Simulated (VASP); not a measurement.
# LuAgO2 (R-3m) in VASP: settings compared

The runs below take LuAgO2 through single point, with BLYP, PBEsol.

Everything below comes from runs of VASP 6.6.1. Logs are shortened: lines on timing, memory, paths and dates and some standing lists are left out, and cuts for length are marked.

## Step 1: The structure

It takes space group R-3m (No. 166, trigonal). Conventional cell: a = 3.374 Å, b = 3.374 Å, c = 18.590 Å, α = 90.00°, β = 90.00°, γ = 120.00°. Lu (site symmetry -3m) has 6 O at 2.20 Å as nearest neighbours. Ag (site symmetry -3m) has 2 O at 2.07 Å as nearest neighbours. Around O (site symmetry 3m) lie 1 Ag at 2.07 Å and 3 Lu at 2.20 Å.

The cell comes from a database or a generator and needn't be the stable form of this composition.

## Step 2: Single point, BLYP

INCAR reads:

```
SYSTEM = LuAgO2
  PREC = Accurate
  ENCUT = 520
  EDIFF = 1E-7
  ISMEAR = 0
  SIGMA = 0.01
  LREAL = .FALSE.
  LASPH = .TRUE.
  NELM = 60
  ALGO = Normal
  ISIF = 2
  LWAVE = .FALSE.
  LCHARG = .TRUE.
  GGA = B5
  ALDAX = 1.0
  AGGAX = 1.0
  AGGAC = 1.0
  ALDAC = 0.0
  LELF = .TRUE.
  LVHAR = .TRUE.
  NBANDS = 32
```

KPOINTS reads:

```
regular mesh
0
G
  8 8 8
  0 0 0
```

POSCAR reads:

```
LuAgO2
1.0
    1.6868020000      0.9738760000      6.1966310000
   -1.6868020000      0.9738760000      6.1966310000
    0.0000000000     -1.9477510000      6.1966310000
Lu Ag O
1 1 2
Direct
    0.5000000000      0.5000000000      0.5000000000
    0.0000000000      0.0000000000      0.0000000000
    0.8889000000      0.8889000000      0.8889000000
    0.1111000000      0.1111000000      0.1111000000
```

Potentials or basis: VASP PAW PBE potentials, release 64 (Lu, Ag, O).

The run is started by

```sh
$ cat potpaw_PBE.64/Lu/POTCAR potpaw_PBE.64/Ag/POTCAR potpaw_PBE.64/O/POTCAR > POTCAR
$ mpirun -np 1 vasp_std > vasp.out
```

OUTCAR:

```text
SYSTEM = LuAgO2
   PREC = Accurate
   ENCUT = 520
   EDIFF = 1E-7
   ISMEAR = 0
   LREAL = .FALSE.
   LASPH = .TRUE.
   NELM = 60
   ISIF = 2
   GGA = B5

 ion  position               nearest neighbor table
   1  0.500  0.500  0.500-   4 2.20   4 2.20   3 2.20   3 2.20   4 2.20   3 2.20   2 3.66   2 3.66
                             2 3.66   2 3.66   2 3.66   2 3.66
   2  0.000  0.000  0.000-   3 2.07   4 2.07   1 3.66   1 3.66   1 3.66   1 3.66   1 3.66   1 3.66

   3  0.889  0.889  0.889-   2 2.07   1 2.20   1 2.20   1 2.20
   4  0.111  0.111  0.111-   2 2.07   1 2.20   1 2.20   1 2.20

  LATTYP: Found a trigonal (rhomboedric) cell.
 ALAT       =     6.4955347125
 COS(alpha) =     0.8651259328

  Lattice vectors:

 A1 = (   1.6868020000,   0.9738760000,   6.1966310000)
 A2 = (  -1.6868020000,   0.9738760000,   6.1966310000)
 A3 = (   0.0000000000,  -1.9477510000,   6.1966310000)

Analysis of symmetry for initial positions (statically):
=====================================================================
 Subroutine PRICEL returns:
 Original cell was already a primitive cell.

 Routine SETGRP: Setting up the symmetry group for a
 trigonal (rhombohedral) supercell.

 Subroutine GETGRP returns: Found 12 space group operations
 (whereof 12 operations were pure point group operations)
 out of a pool of 12 trial point group operations.

The static configuration has the point symmetry D_3d.

Analysis of symmetry for dynamics (positions and initial velocities):
=====================================================================
 Subroutine PRICEL returns:
 Original cell was already a primitive cell.

 Routine SETGRP: Setting up the symmetry group for a
 trigonal (rhombohedral) supercell.

 Subroutine GETGRP returns: Found 12 space group operations
 (whereof 12 operations were pure point group operations)
 out of a pool of 12 trial point group operations.

The dynamic configuration has the point symmetry D_3d.

 Subroutine INISYM returns: Found 12 space group operations
 (whereof 12 operations are pure point group operations),
 and found     1 'primitive' translations

----------------------------------------------------------------------------------------

                                     Primitive cell

  volume of cell :      61.0766

  direct lattice vectors                    reciprocal lattice vectors
     1.686802000  0.973876000  6.196631000     0.296418904  0.171137520  0.053792662
    -1.686802000  0.973876000  6.196631000    -0.296418904  0.171137520  0.053792662
     0.000000000 -1.947751000  6.196631000     0.000000000 -0.342275041  0.053792690

  length of vectors
     6.495534712  6.495534712  6.495534598     0.346476360  0.346476360  0.346476344

  position of ions in fractional coordinates (direct lattice)
     0.500000000  0.500000000  0.500000000
     0.000000000  0.000000000  0.000000000
     0.888900000  0.888900000  0.888900000
     0.111100000  0.111100000  0.111100000

  ion indices of the primitive-cell ions
   primitive index   ion index
                 1           1
                 2           2
                 3           3
                 4           4

----------------------------------------------------------------------------------------

 KPOINTS: regular mesh

Automatic generation of k-mesh.
 Grid dimensions read from file:
 generate k-points for:    8    8    8

 Generating k-lattice:

  Cartesian coordinates                     Fractional coordinates (reciprocal lattice)
     0.037052363  0.021392190  0.006724083     0.125000000  0.000000000  0.000000000
    -0.037052363  0.021392190  0.006724083     0.000000000  0.125000000  0.000000000
     0.000000000 -0.042784380  0.006724086    -0.000000000 -0.000000000  0.125000000

  Length of vectors
     0.043309545  0.043309545  0.043309543

  Shift w.r.t. Gamma in fractional coordinates (k-lattice)
     0.000000000  0.000000000  0.000000000

 Subroutine IBZKPT returns following result:
 ===========================================

 Found     65 irreducible k-points:

 Following reciprocal coordinates:
            Coordinates               Weight
  0.000000  0.000000  0.000000      1.000000
  0.125000  0.000000  0.000000      6.000000
  0.250000  0.000000  0.000000      6.000000
  0.375000  0.000000  0.000000      6.000000
  0.500000  0.000000  0.000000      3.000000
  0.125000  0.125000  0.000000      6.000000
[... 16 lines left out ...]
  0.250000  0.125000  0.125000      6.000000
  0.375000  0.125000  0.125000      6.000000
 [... further k-points ...]
   k-points           NKPTS =     65   k-points in BZ     NKDIM =     65   number of bands    NBANDS=     32
   number of dos      NEDOS =    301   number of ions     NIONS =      4
   total plane-waves  NPLWV = 110592
   dimension x,y,z NGX =    48 NGY =   48 NGZ =   48
   dimension x,y,z NGXF=    96 NGYF=   96 NGZF=   96
   ions per type =               1   1   2
   NGX,Y,Z   is equivalent  to a cutoff of  12.29, 12.29, 12.29 a.u.
   NGXF,Y,Z  is equivalent  to a cutoff of  24.57, 24.57, 24.57 a.u.
 SYSTEM =  LuAgO2
   PREC   = accura    normal or accurate (medium, high low for compatibility)
   ISTART =      0    job   : 0-new  1-cont  2-samecut
   ICHARG =      2    charge: 1-file 2-atom 10-const
   ISPIN  =      1    spin polarized calculation?
   LNONCOLLINEAR =      F non collinear calculations
   LSORBIT =      F    spin-orbit coupling
   LASPH  =      T    aspherical Exc in radial PAW
   ENCUT  =  520.0 eV  38.22 Ry    6.18 a.u.  12.08 12.08 12.08*2*pi/ulx,y,z
   NELM   =     60;   NELMIN=  2; NELMDL= -5     # of ELM steps
   EDIFF  = 0.1E-06   stopping-criterion for ELM
   LREAL  =      F    real-space projection
   EDIFFG = 0.1E-05   stopping-criterion for IOM
   NSW    =      0    number of steps for IOM
   IBRION =     -1    ionic relax: 0-MD 1-quasi-New 2-CG
   NFREE  =      0    steps in history (QN), initial steepest desc. (CG)
   ISIF   =      2    stress and relaxation
   ISYM   =      2    0-nonsym 1-usesym 2-fastsym
   POTIM  = 0.5000    time-step for ionic-motion
   TEBEG  =    0.0;   TEEND  =   0.0 temperature during run
   PSTRESS=    0.0 pullay stress
   NELECT =      48.0000    total number of electrons
   NUPDOWN=      -1.0000    fix difference up-down
   EMIN   =  10.00;   EMAX   =-10.00  energy-range for DOS
   EFERMI =   0.00;   METHOD = LEGACY
   ISMEAR =     0;   SIGMA  =   0.01  broadening in eV -4-tet -1-fermi 0-gaus
   EFERMI_NEDOS =   21; number of points for ismear=-14 and -15
   IALGO  =     38    algorithm
   IMIX   =      4    mixing-type and parameters
     AMIX     =   0.40;   BMIX     =  1.00
     AMIX_MAG =   1.60;   BMIX_MAG =  1.00
  volume/ion in A,a.u.               =      15.27       103.04
  Fermi-wavevector in a.u.,A,eV,Ry     =   1.510766  2.854933 31.054108  2.282413
  Thomas-Fermi vector in A             =   2.620912
   LORBIT       =      0    0 simple, 1 ext, 2 COOP (PROOUT), +10 PAW based schemes
   GGA     = B5    functional components
   LHFCALC =     F    Hartree Fock is set to
   AEXX    =    0.0000 exact exchange contribution
   IVDW    =     0    specifies the selected vdW correction
   LEPSILON=     F    determine dielectric tensor
   LRPA    =     F    only Hartree local field effects (RPA)
 non-spin polarized calculation
 Gauss-broadening in eV      SIGMA  =   0.01
  energy-cutoff  :      520.00
  volume of cell :       61.08
 maximum number of plane-waves:      1673
   NGX = 25   NGY = 25   NGZ = 25

 number of electron      48.0000007 magnetization

 Free energy of the ion-electron system (eV)
  ---------------------------------------------------
  ext. energy  EPLUGINS =         0.00000000
  ---------------------------------------------------
  free energy    TOTEN  =       -24.60736540 eV

  energy without entropy =      -24.60736540  energy(sigma->0) =      -24.60736540

 E-fermi :   3.1522     XC(G=0): -10.4603

 val. band max:        2.9677410786   @ k =   0.5000   0.0000   0.0000
 cond. band min:       5.2393811055   @ k =   0.0000   0.0000   0.0000
 fundamental gap:      2.2716400270
 Fermi energy:         3.1522106691

 k-point     1 :       0.0000    0.0000    0.0000
  band No.  band energies     occupation
      1     -50.4466      2.00000
      2     -21.7654      2.00000
      3     -21.1783      2.00000
      4     -21.1783      2.00000
      5     -14.5931      2.00000
      6     -13.1766      2.00000
[... 24 lines left out ...]
     31      13.7111      0.00000
     32      13.7111      0.00000

 k-point     2 :       0.1250    0.0000    0.0000
  band No.  band energies     occupation
      1     -50.4414      2.00000
      2     -21.7293      2.00000
      3     -21.3335      2.00000
      4     -21.2011      2.00000
      5     -14.3874      2.00000
      6     -13.2826      2.00000
[... 24 lines left out ...]
     31      13.7408      0.00000
     32      13.8431      0.00000

 k-point     3 :       0.2500    0.0000    0.0000
  band No.  band energies     occupation
      1     -50.4288      2.00000
      2     -21.7049      2.00000
      3     -21.6098      2.00000
      4     -21.2557      2.00000
      5     -13.9688      2.00000
      6     -13.4873      2.00000
[... 24 lines left out ...]
     31      13.8630      0.00000
     32      13.9727      0.00000

 k-point     4 :       0.3750    0.0000    0.0000
  band No.  band energies     occupation
      1     -50.4163      2.00000
      2     -21.9955      2.00000
      3     -21.5314      2.00000
      4     -21.3094      2.00000
      5     -13.9375      2.00000
      6     -13.3317      2.00000
[... 654 lines left out ...]
     31      13.6798      0.00000
     32      13.6798      0.00000

 k-point    23 :       0.2500    0.1250    0.1250
  band No.  band energies     occupation
      1     -50.4414      2.00000
      2     -21.7301      2.00000
      3     -21.3333      2.00000
      4     -21.2011      2.00000
      5     -14.3555      2.00000
      6     -13.3226      2.00000
[... 24 lines left out ...]
     31      13.6878      0.00000
     32      13.8325      0.00000

 k-point    24 :       0.3750    0.1250    0.1250
  band No.  band energies     occupation
      1     -50.4288      2.00000
      2     -21.7055      2.00000
      3     -21.6098      2.00000
      4     -21.2557      2.00000
      5     -13.9109      2.00000
      6     -13.5513      2.00000
[... 24 lines left out ...]
     31      13.7803      0.00000
     32      13.8660      0.00000

 [... further k-points ...]

------------------------ aborting loop because EDIFF is reached ----------------------------------------

  FORCE on cell =-STRESS in cart. coord.  units (eV):
  Direction    XX          YY          ZZ          XY          YZ          ZX
  --------------------------------------------------------------------------------------
  -------------------------------------------------------------------------------------
  Total        4.5178411      4.5178418      4.4854710      0.0000000      0.0000002      0.0000000
  in kB      118.5132829    118.5133018    117.6641416      0.0000000      0.0000063      0.0000000
  external PRESSURE =     118.2302421 kB  Pullay stress =       0.0000000 kB

 VOLUME and BASIS-vectors are now :
 -----------------------------------------------------------------------------
  energy-cutoff  :      520.00
  volume of cell :       61.08
      direct lattice vectors                 reciprocal lattice vectors
     1.686802000  0.973876000  6.196631000     0.296418904  0.171137520  0.053792662
    -1.686802000  0.973876000  6.196631000    -0.296418904  0.171137520  0.053792662
     0.000000000 -1.947751000  6.196631000     0.000000000 -0.342275041  0.053792690

 POSITION                                       TOTAL-FORCE (eV/Angst)
 -----------------------------------------------------------------------------------
      0.00000      0.00000      9.29495         0.000000     -0.000000      0.000000
      0.00000      0.00000      0.00000        -0.000000     -0.000000      0.000000
      0.00000      0.00000     16.52456        -0.000000      0.000000      0.480836
      0.00000      0.00000      2.06534        -0.000000     -0.000000     -0.480836
 -----------------------------------------------------------------------------------
    total drift:                               -0.000000     -0.000000      0.000000

  FREE ENERGIE OF THE ION-ELECTRON SYSTEM (eV)
  ---------------------------------------------------
  free  energy   TOTEN  =       -24.6073653996 eV

  energy  without entropy=      -24.6073653996  energy(sigma->0) =      -24.60736540
```

It took 5.5 min on 1 thread of AMD EPYC 9R45 (Zen 5), shared host; peak memory 0.38 GiB.

Results:

- Free energy: -24.6074 eV
- Pressure: 11.8 GPa
- Largest force: 0.481 eV/Å
- Band gap on the k mesh: 2.27 eV, indirect (least direct gap 2.93 eV)

Forces in eV/Å, atoms in the order of the input:
```
Lu   0.000  0.000  0.000
Ag   0.000  0.000  0.000
O    0.000  0.000  0.481
O    0.000  0.000 -0.481
```

Caveat: the PAW data sets were made with another functional, which shifts forces and pressure a little; spin-orbit coupling is left out, which moves the levels of the heavy elements. As with any semilocal functional, this BLYP gap is likely too small.

## Step 3: Single point, PBEsol

INCAR reads:

```
PREC = Accurate
ENCUT = 520
EDIFF = 1E-6
ISMEAR = 0
SIGMA = 0.01
LREAL = F
LASPH = T
NELM = 80
ALGO = Normal
ISIF = 2
LWAVE = F
LCHARG = F
GGA = PS
NBANDS = 32
```

KPOINTS reads:

```
Automatic mesh
0
Gamma
  8 8 8
```

POSCAR is that of step 2.

Potentials or basis: VASP PAW PBE potentials, release 64 (Lu, Ag, O).

The run is started by

```sh
$ cat potpaw_PBE.64/Lu/POTCAR potpaw_PBE.64/Ag/POTCAR potpaw_PBE.64/O/POTCAR > POTCAR
$ mpirun -np 1 vasp_std > vasp.out
```

It took 6.2 min on 1 thread of AMD EPYC 9R45 (Zen 5), shared host; peak memory 0.37 GiB.

It converged, with:

```
Free energy            : -27.7396 eV
Pressure               : 1.2 GPa
Largest force          : 0.474 eV/Å
Band gap on the k mesh : 2.07 eV, indirect (least direct gap 2.74 eV)
```

Forces in eV/Å, atoms in the order of the input:
```
Lu   0.000  0.000  0.000
Ag   0.000  0.000  0.000
O    0.000  0.000  0.474
O    0.000  0.000 -0.474
```

Stress tensor (GPa, compression positive):
```
 2.39  0.00  0.00
 0.00  2.39  0.00
 0.00  0.00 -1.14
```

Levels at points of the mesh, in eV from the valence-band top:
```csv
k point,band 22,band 23,band 24,band 25,band 26,band 27
"(0.00, 0.00, 0.00)",-1.24,-0.68,-0.68,2.07,6.16,6.16
"(0.50, 0.00, 0.00)",-0.85,-0.61,0.00,2.97,5.02,5.88
"(0.50, 0.50, 0.00)",-1.32,-1.21,-0.34,3.49,5.01,5.84
"(0.50, 0.50, 0.50)",-1.74,-0.15,-0.15,3.65,3.99,6.10
```

Caveat: the PAW data sets were made with another functional, which shifts forces and pressure a little; spin-orbit coupling is left out, which moves the levels of the heavy elements.
